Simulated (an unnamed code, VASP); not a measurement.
# Cross-check of Ta2O5 between VASP and the unnamed code, part 2 of 2

Aim: how closely do two programs agree when they are given the same cell, functional and k mesh? The cell is taken from a series of runs on this material, whose earlier steps may have relaxed, scaled, displaced or heated it; both programs get it as it stands.

VASP 6.6.1 and the unnamed code.

So far. Step 2 (VASP: single point, HSE06): The run ends at a pressure of 2.52 GPa, with forces up to 0.13 eV/Å.

## 3. The unnamed code: single point, HSE06

Level of this step: the unnamed code beside VASP: Kohn-Sham DFT, plane waves, HSE06 (unnamed code).

The unnamed code runs on its PAW soft_1 files.

The same cell, functional and mesh now go to the unnamed code, which takes its cutoff from its data sets.

The input, input.yaml:

```yaml
crystal:
  lattice:
    - [6.028256325, 0.0, 0.0]
    - [0.0, 10.407003, 0.0]
    - [0.0, 0.0, 3.681883]
  atoms:
    - { symbol: Ta, position: [0.1926952148, 0.8564169957, 0.5] }
    - { symbol: Ta, position: [0.8073047852, 0.1435830043, 0.5] }
    - { symbol: Ta, position: [0.6926952148, 0.6435830043, 0.5] }
    - { symbol: Ta, position: [0.3073047852, 0.3564169957, 0.5] }
    - { symbol: O, position: [0.2601193081, 0.8899030696, 0.0] }
    - { symbol: O, position: [0.7398806919, 0.1100969304, 0.0] }
    - { symbol: O, position: [0.7601193081, 0.6100969304, 0.0] }
    - { symbol: O, position: [0.2398806919, 0.3899030696, 0.0] }
    - { symbol: O, position: [0.4972351829, 0.775542249, 0.5] }
    - { symbol: O, position: [0.5027648171, 0.224457751, 0.5] }
    - { symbol: O, position: [-0.0027648171, 0.724457751, 0.5] }
    - { symbol: O, position: [1.0027648171, 0.275542249, 0.5] }
    - { symbol: O, position: [0.0, 0.0, 0.5] }
    - { symbol: O, position: [0.5, 0.5, 0.5] }
kpoints:
  mp_grid: { grid: [2, 2, 4] }
  band_path:
    path:
      - [0.0, 0.0, 0.0]
      - [0.5, 0.0, 0.0]
      - [0.5, 0.5, 0.0]
      - [0.0, 0.5, 0.0]
      - [0.0, 0.0, 0.5]
      - [0.5, 0.0, 0.5]
      - [0.5, 0.5, 0.5]
      - [0.0, 0.5, 0.5]
      - [0.1, 0.0, 0.5]
    npoints: 1
hamiltonian:
  xc: hse06
  pseudopotentials: { kind: paw, paw: { folder: soft_1 } }
scf:
  occupations: { method: fixed }
  n_extra_bands: 8
output:
  eigenvalues: true
```

Command:

```
$ dft run input.yaml --threads 2 --pin off --max-ram 92160MiB --backend cuda --events-out ev --progress --plain --runs-dir out --devices 1 --max-vram 13GiB
```

Numbers of over 12 decimals in the logs are rounded to 6 here.

The program printed:

```text
scf.n_extra_bands = 8 over 56 filled bands (N_el = 112.0): the run solves 64 bands
GPUs: using 1 of 1 available (devices: 1).
Engine: dft, x86_64-unknown-linux-gnu
Pseudopotentials: kind: paw
Pseudopotential: Ta, paw, valence charge 13, recommended cutoff 420 eV (normal), soft_1/Ta.paw
Pseudopotential: O, paw, valence charge 6, recommended cutoff 420 eV (normal), soft_1/O.paw
Functional definition: HSE06
  parameter a = 0.25
  parameter omega = 0.11/bohr
  exchange = pbe_x - a*pbe_x_sr(omega) + a*exact_x_sr(omega)
  correlation = pbe_c
davidson cushion auto → on  (no smearing: the cushion is to keep the highest requested band from converging to the state above it; pin scf.eigensolver.cushion to override)
device memory: the entry about to start is reckoned to put 2.8 GiB on a device that reports 55.4 GiB free (of which the cap on the GPU budget leaves the run 13.0 GiB)
GPU FFT provider: cuFFT
GPU libraries: cuBLAS 13.8.2, cuFFT 12.4.0, cuSOLVER 12.3.4
Crystal: 14 atoms, lattice volume = 230.987 Å³
Basis set: ecut = 420 eV, 4515 PW (Γ)
Bands: 64, of which v1, the nominal top of the filled ones, is band 56 counted from 1 (55 counted from 0)
Symmetry: 8 space group operations
Space group: Pbam (ITA 55), of the structure as read, at distance tolerance 6.1e-5 Å
k-points: 12 of 16
Non-local potential: Ta, projectors of the file, l = 0: 3, l = 1: 2, l = 2: 2, l = 3: 1
Non-local potential: O, projectors of the file, l = 0: 2, l = 1: 2, l = 2: 1
PAW form: soft (Blöchl's): semilocal exchange-correlation on the pseudo side does not see the compensation charge
PAW frozen core: Ta, regenerated for the run's functional, and the local potential with it (the file was generated under x = pbe(κ = 0.804, μ = 0.219515), c = pbe(β = 0.066725))
PAW frozen core: O, regenerated for the run's functional, and the local potential with it (the file was generated under x = pbe(κ = 0.804, μ = 0.219515), c = pbe(β = 0.066725))
PAW one-centre angular grid: Ta, 590 points (default); XC on 64 Gauss nodes
PAW one-centre angular grid: O, 110 points (default); XC on 96 Gauss nodes
Initial density: superposition of atomic densities (chi_scale 0.1, normalization cell, long waves kept (reshape's long-wave potential 0.02 eV rms))
Initial wavefunctions: pseudopotential atomic-orbital guess
GPU buffer pool allocated for 81000 grid points (all kernels)
GPU transforms: local potential and band sums: pruned to the plane-wave sphere, on 45×72×25
Functional: x = pbe(κ = 0.804, μ = 0.219515), c = pbe(β = 0.066725), warm-up for x = pbe(κ = 0.804, μ = 0.219515) + 0.25 (exact − pbe) at short range (hse, ω = 0.207870 Å⁻¹), c = pbe(β = 0.066725); HSE06 as pw.x's `hse` composes it (authors' and Libxc's form: `xc: wpbeh`)
SCF iter   1: F=—  HF=-45423.941820 eV  |F-HF|=—  |Δ(HF+E_count)|=         —  Δρ=7.27e-2  dr2=1.25e1  ethr=1.00e-1  ⟨swp⟩=3.9  Hψ=2490  notcnv=0
preconditioner: auto → none  [insulator: Δε(μ)=3.559 eV  Ē_g=11.452 eV  n_scr=62 (ndim 8)  ℏωp=21.9 eV  f_vac=0.134]
SCF iter   2: F=—  HF=-45422.236028 eV  |F-HF|=—  |Δ(HF+E_count)|=    1.71e0  Δρ=5.83e-2  dr2=5.12e0  ethr=1.11e-2  ⟨swp⟩=4.2  Hψ=2258  notcnv=0
SCF iter   3: F=—  HF=-45421.260323 eV  |F-HF|=—  |Δ(HF+E_count)|=   9.76e-1  Δρ=1.84e-2  dr2=7.05e-1  ethr=4.57e-3  ⟨swp⟩=3.9  Hψ=2060  notcnv=0
SCF iter   4: F=—  HF=-45421.240177 eV  |F-HF|=—  |Δ(HF+E_count)|=   2.01e-2  Δρ=6.90e-3  dr2=8.54e-2  ethr=6.30e-4  ⟨swp⟩=2.5  Hψ=1701  notcnv=0
SCF iter   5: F=—  HF=-45421.258364 eV  |F-HF|=—  |Δ(HF+E_count)|=   1.82e-2  Δρ=3.65e-3  dr2=2.83e-2  ethr=7.63e-5  ⟨swp⟩=3.8  Hψ=2150  notcnv=0
iter 6 solved again at ethr=4.80e-7 eV; its pass at ethr=2.53e-5 eV (dr2=5.37e-4 eV) is discarded
SCF iter   6: F=-45421.253406 eV  HF=-45421.253656 eV  |F-HF|=2.50e-4  |Δ(HF+E_count)|=   4.71e-3  Δρ=7.06e-4  dr2=6.51e-4  ethr=4.80e-7  ⟨swp⟩=4.5  Hψ=4144  notcnv=0
eigensolver tolerance schedule calibrated: the retry pair's looser diagonalisation under-reported the residual by θ = 0.18 (0.10/decade); ethr = c·dr2/N_el runs at the constant in force after the calibration composes with the one it found (an armed cap, an earlier calibration), c = 9.6e-2
SCF 1 stopped early in 6 iterations: F = -45421.253406 eV  dr2 = 6.51e-4
  greatest PAW one-centre occupation: 0.999 electrons in one spin orbital (limit 2), on the Ta atom at site 3 (counted from 0), in its partial waves of l = 0
device memory: the entry about to start is reckoned to put 3.7 GiB (of the 3.8 GiB reckoned in all, the device holds 0.1 GiB already) on a device that reports 55.4 GiB free (of which the cap on the GPU budget leaves the run 12.9 GiB)
GPU FFT provider: cuFFT
GPU libraries: cuBLAS 13.8.2, cuFFT 12.4.0, cuSOLVER 12.3.4
Initial density: handed on by an earlier stage of this run
Initial wavefunctions: those handed on with the density
GPU buffer pool allocated for 81000 grid points (all kernels)
GPU transforms: local potential and band sums: pruned to the plane-wave sphere, on 45×72×25
Functional: x = pbe(κ = 0.804, μ = 0.219515) + 0.25 (exact − pbe) at short range (hse, ω = 0.207870 Å⁻¹), c = pbe(β = 0.066725); HSE06 as pw.x's `hse` composes it (authors' and Libxc's form: `xc: wpbeh`)
Exchange kernel: α = 0.2500, screened, ω = 0.2079 Å⁻¹, Wigner–Seitz truncation, v(0) = 1016.4907 eV·Å³, q-mesh 2×2×4, nearest image of the exchange supercell L = 12.06 Å, pair-density grid 30×50×20, without the augmentation charges, whose exchange is taken in its separable form by FFT convolution over the k-point mesh (sized by the pseudopotential files, 45×72×25 at the most), smooth part of the exact exchange by density-matrix convolution in up to 3.60 GiB of GPU memory as planned if the GPU has room (build and FFT work areas not counted)
Frozen-core exchange: fock
SCF iter   1: F=—  HF=-45421.410700 eV  |F-HF|=—  |Δ(HF+E_count)|=         —  Δρ=1.12e-2  dr2=4.43e-1  ethr=5.82e-6  ⟨swp⟩=7.1  Hψ=3893  notcnv=0
preconditioner: auto → none  [insulator: Δε(μ)=4.660 eV  Ē_g=13.209 eV  n_scr=62 (ndim 8)  ℏωp=21.9 eV  f_vac=0.240]
SCF iter   2: F=—  HF=-45421.265838 eV  |F-HF|=—  |Δ(HF+E_count)|=   1.45e-1  Δρ=1.90e-3  dr2=1.38e-2  ethr=5.82e-6  ⟨swp⟩=5.0  Hψ=3158  notcnv=0
SCF iter   3: F=—  HF=-45421.328454 eV  |F-HF|=—  |Δ(HF+E_count)|=   6.26e-2  Δρ=1.91e-3  dr2=1.03e-2  ethr=5.71e-6  ⟨swp⟩=4.0  Hψ=2522  notcnv=0
SCF iter   4: F=—  HF=-45421.325331 eV  |F-HF|=—  |Δ(HF+E_count)|=   3.12e-3  Δρ=3.56e-4  dr2=2.22e-4  ethr=5.71e-6  ⟨swp⟩=3.7  Hψ=2078  notcnv=0
SCF iter   5: F=—  HF=-45421.326351 eV  |F-HF|=—  |Δ(HF+E_count)|=   1.02e-3  Δρ=3.18e-4  dr2=1.73e-4  ethr=1.32e-7  ⟨swp⟩=4.8  Hψ=2700  notcnv=0
SCF iter   6: F=-45421.326295 eV  HF=-45421.326312 eV  |F-HF|=1.71e-5  |Δ(HF+E_count)|=   3.91e-5  Δρ=9.26e-5  dr2=2.09e-5  ethr=1.32e-7  ⟨swp⟩=3.9  Hψ=2234  notcnv=0
SCF 2 stopped early in 6 iterations: F = -45421.326295 eV  dr2 = 2.09e-5
  greatest PAW one-centre occupation: 1.001 electrons in one spin orbital (limit 2), on the Ta atom at site 3 (counted from 0), in its partial waves of l = 0
hybrid outer 1: dexx = +7.167e-2 eV, tail = 1.54e-4 eV
GPU FFT provider: cuFFT
GPU libraries: cuBLAS 13.8.2, cuFFT 12.4.0, cuSOLVER 12.3.4
GPU buffer pool allocated for 81000 grid points (all kernels)
GPU transforms: local potential and band sums: pruned to the plane-wave sphere, on 45×72×25
Exchange kernel: α = 0.2500, screened, ω = 0.2079 Å⁻¹, Wigner–Seitz truncation, v(0) = 1016.4907 eV·Å³, q-mesh 2×2×4, nearest image of the exchange supercell L = 12.06 Å, pair-density grid 30×50×20, without the augmentation charges, whose exchange is taken in its separable form by FFT convolution over the k-point mesh (sized by the pseudopotential files, 45×72×25 at the most), smooth part of the exact exchange by density-matrix convolution in up to 3.60 GiB of GPU memory as planned if the GPU has room (build and FFT work areas not counted)
Frozen-core exchange: fock
SCF iter   1: F=—  HF=-45421.326393 eV  |F-HF|=—  |Δ(HF+E_count)|=         —  Δρ=7.16e-5  dr2=4.91e-6  ethr=6.90e-7  ⟨swp⟩=4.1  Hψ=1815  notcnv=0
preconditioner: auto → none  [insulator: Δε(μ)=4.349 eV  Ē_g=12.991 eV  n_scr=62 (ndim 8)  ℏωp=21.9 eV  f_vac=0.246]
SCF iter   2: F=—  HF=-45421.326394 eV  |F-HF|=—  |Δ(HF+E_count)|=   3.80e-7  Δρ=3.34e-5  dr2=1.22e-6  ethr=3.46e-9  ⟨swp⟩=4.9  Hψ=2825  notcnv=0
SCF iter   3: F=—  HF=-45421.326398 eV  |F-HF|=—  |Δ(HF+E_count)|=   3.98e-6  Δρ=2.29e-5  dr2=1.27e-6  ethr=7.14e-10  ⟨swp⟩=6.0  Hψ=2509  notcnv=0  defer=2
SCF iter   4: F=—  HF=-45421.326397 eV  |F-HF|=—  |Δ(HF+E_count)|=   3.09e-7  Δρ=9.71e-6  dr2=2.34e-7  ethr=7.14e-10  ⟨swp⟩=4.0  Hψ=2226  notcnv=0
iter 5 solved again at ethr=6.17e-12 eV; its pass at ethr=1.94e-10 eV (dr2=6.92e-9 eV) is discarded
SCF iter   5: F=-45421.326397 eV  HF=-45421.326397 eV  |F-HF|=5.17e-9  |Δ(HF+E_count)|=   5.85e-8  Δρ=1.74e-6  dr2=1.21e-8  ethr=6.17e-12  ⟨swp⟩=3.4  Hψ=3896  notcnv=0
SCF 3 converged in 5 iterations: F = -45421.326397 eV  dr2 = 1.21e-8
hybrid outer 2: dexx = +4.977e-6 eV, tail = 6.42e-8 eV, Δε = 2.06e-3 eV (about 4.46e-5 eV left of the loop's levels)
device memory: the entry about to start is reckoned to put 1.5 GiB on a device that reports 55.3 GiB free (of which the cap on the GPU budget leaves the run 13.0 GiB)
NSCF: frozen V_eff on 9 k-points
hybrid SCF converged: 2 outer / 11 inner (+6 warm-up), last move |dexx| = 4.98e-6 eV, tail = 6.42e-8 eV
Stability not checked: this state was not tested for a lower state beside it, because the functional holds exact exchange (a hybrid, or Hartree-Fock), whose exchange loop this test does not read (fock_operator; see scf.lower_state_search)
Free energy (F): -45421.326398 eV
Frozen-core exchange: fock
Harris-Foulkes:  -45421.326398 eV  (|F-HF|=5.17e-9)
Internal energy: -45421.326398 eV  (E = F + TS)
E sigma→0 (E₀):  -45421.326398 eV
Fermi energy:    3.801214 eV
--- Per-component energies (eV) ---
  E_band       = -1552.718739
  E_kinetic    = 3239.040568
  E_local      = -9920.451373  (includes V_loc(G=0)·N_el)
  E_nonlocal   = 487.360413
  E_hartree    = 3776.732639
  E_xc         = -1582.576332
  E_vxc        = -1454.650004  (∫ρ·V_xc dr)
  E_exx        = -338.473702  (= α·E_x^exact, valence–valence)
  E_paw        = -34918.874716  (= ΣΔE_a)
  E_vpaw       = -780.543898  (= ΣTr[D̂ρ^β])
  E_aug_tail   = 0.008061  (compensation charges beyond the density's cutoff)
  E_ewald      = -6150.411053
  E_core_change = -13.680902  (= ΣΔE_core)
  E_smearing   = -0.000000  (= −TS)
  E_closure    = -0.000000  (closes the sum)
  Σ components = -45421.326398   (vs F -45421.326398, Δ=0.00e0)
--- Band table (eV; the first three rows and the last of 12) ---
  k-point 0: bands = [... 52 lower, 2.6047, 2.8257, 2.9206, 2.9630, 8.1506, 8.6585, 8.7421, 9.3674, ... 4 higher]
  k-point 1: bands = [... 52 lower, 2.7996, 2.8098, 3.3548, 3.4393, 8.6991, 9.0937, 9.3121, 9.3414, ... 4 higher]
  k-point 2: bands = [... 52 lower, 2.8046, 3.0663, 3.7220, 3.8012, 8.5503, 8.9836, 9.7068, 10.1596, ... 4 higher]
  k-point 11: bands = [... 52 lower, 2.8283, 2.8283, 3.7725, 3.7725, 9.8183, 9.8183, 10.4380, 10.4380, ... 4 higher]
```

Run time: 38 s. Hardware: 1 × NVIDIA H100 80GB HBM3 (shared by up to 6 runs) with 2 threads of AMD EPYC 7R13 (Zen 3), shared host; peak memory 1.5 GiB.

## 4. Comparison

Known differences besides the potentials themselves: exact exchange at q = 0 is treated differently, which shows on coarse meshes; VASP keeps PBE cores, the unnamed code makes them for the functional; fixed occupations in the unnamed code, narrow Gaussian smearing in VASP; the data sets hold 112 valence electrons in the unnamed code (on its PAW soft_1 files) and 104 in VASP; the cutoff is 420 eV in the unnamed code and 520 eV in VASP; VASP takes a coarser grid for exact exchange (PRECFOCK = Fast). Total energies have different zeros and are not compared.

Both answers:

```csv
quantity,unnamed code,VASP,difference
gap on the k mesh (eV),4.349,4.248,+0.101
```

A gap on the mesh is an upper bound, since the band edges may lie between its points; neither run holds spin-orbit coupling, which can move the band edges of a compound of Ta.

## 5. What came out

```yaml
difference_in_gap_on_the_k_mesh_single_point_hse06: 0.10 eV
```

What this shows: The difference in gap on the k mesh is 0.10 eV (single point, HSE06), beyond the 0.08 eV picked in this series as the mark of a large difference. The data sets hold unlike numbers of valence electrons (112 in the unnamed code and 104 in VASP), so part of the differences may come from the potentials. What causes the difference of the single point, HSE06 pair stays open here. Such differences can come from data sets, numerical settings and the points named under the comparisons, not from the functional's error against experiment.

[Lines on the potential files, build, host, timing and source positions are cut from VASP's logs without a mark.]

[Logs are printed without paths, hosts, clocks, repeated set-up lines and the standing remarks that a program may print on its own settings, such as how far it seeks lower states.]

[Hosts, paths, dates, database ids (printed as entryN), source tags and the programs' standing remarks are cut or masked in the printed files.]

[VASP runs that did not converge can be left out without a line of their own.]
